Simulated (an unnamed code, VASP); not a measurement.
Si in VASP and in the unnamed code

INCAR

```
SYSTEM = Si
ALGO = Fast
EDIFF = 1E-6
ENCUT = 520
GGA = PE
ISIF = 2
ISMEAR = 0
LASPH = .True.
LCHARG = .False.
LREAL = .False.
LWAVE = .False.
NBANDS = 11
NELM = 100
PREC = Accurate
SIGMA = 0.1
```

KPOINTS

```
k-points
0
Gamma
  16 16 16
  0 0 0
```

File POSCAR:

```
Si
1.0
    0.0000000000      2.7718686178      4.3630541289
    1.6003077868      0.0000000000      4.3630541289
    1.6003077868      2.7718686178      0.0000000000
Si
2
Direct
    0.1666700000      0.8333300000      0.1666700000
    0.8333300000      0.1666700000      0.8333300000
```

Input for the unnamed code:

```yaml
crystal:
  lattice:
    - [0.0, 2.7718686178, 4.3630541289]
    - [1.6003077868, 0.0, 4.3630541289]
    - [1.6003077868, 2.7718686178, 0.0]
  atoms:
    - { symbol: Si, position: [0.16667, 0.83333, 0.16667] }
    - { symbol: Si, position: [0.83333, 0.16667, 0.83333] }
basis:
  ecutwfc: 420
kpoints:
  mp_grid: { grid: [16, 16, 16] }
hamiltonian:
  xc: pbe
scf:
  occupations: { method: gaussian, width: 0.1 }
output:
  forces: true
  stress: true
  eigenvalues: true
```

Alike in both runs: task single point; functional PBE; k mesh 16 × 16 × 16; occupations gaussian, width 0.1 eV; no spin polarisation.

|  | VASP | unnamed code |
| --- | --- | --- |
| version | VASP 6.6.1 | unnamed code |
| potentials or method | VASP PAW PBE potentials, release 64 (Si) | scalar-relativistic, plane waves, PAW |
| plane-wave cutoff (eV) | 520 | 420 |
| valence electrons in the cell | 8 | 8 |

```tsv
	VASP	unnamed code	unnamed code less VASP
gap on the k mesh at the Fermi level (eV)	none	none	-
pressure (GPa)	94.1	94.1	+0.03
largest component of the traceless stress (GPa)	94.29	94.29	+0.007
rms of the force components (eV/Å)	0.009	0.009	-0.0003
```

Atom by atom the forces differ by 0.000 eV/Å (rms over components). A gap of «none» marks a metal or a gap that the smearing closes. With one functional, cell and mesh, what is left measures potentials, basis and numerics.

Caveats: the cell as given lies far from equilibrium; so large a pressure means that the cell lies far from this level's equilibrium, or that cutoff or potentials fall short (VASP).

Cost of the runs:

|  | VASP | unnamed code |
| --- | --- | --- |
| wall time | not given | 9.4 s |
| run on | 1 core | 1 thread |
| processor | Intel Xeon Platinum 8488C (Sapphire Rapids) | not recorded |
| launch command | `mpirun -np 1 vasp_std > vasp.out` | `dft run input.yaml --threads 1 --pin off --max-ram 1331MiB --backend cpu --events-out ev --progress --plain --runs-dir out` |

Each time is that of a single run on a shared host, so it is rough. A run may also have computed things that aren't shown. The unnamed code was a development build. These times show the scale of the cost.
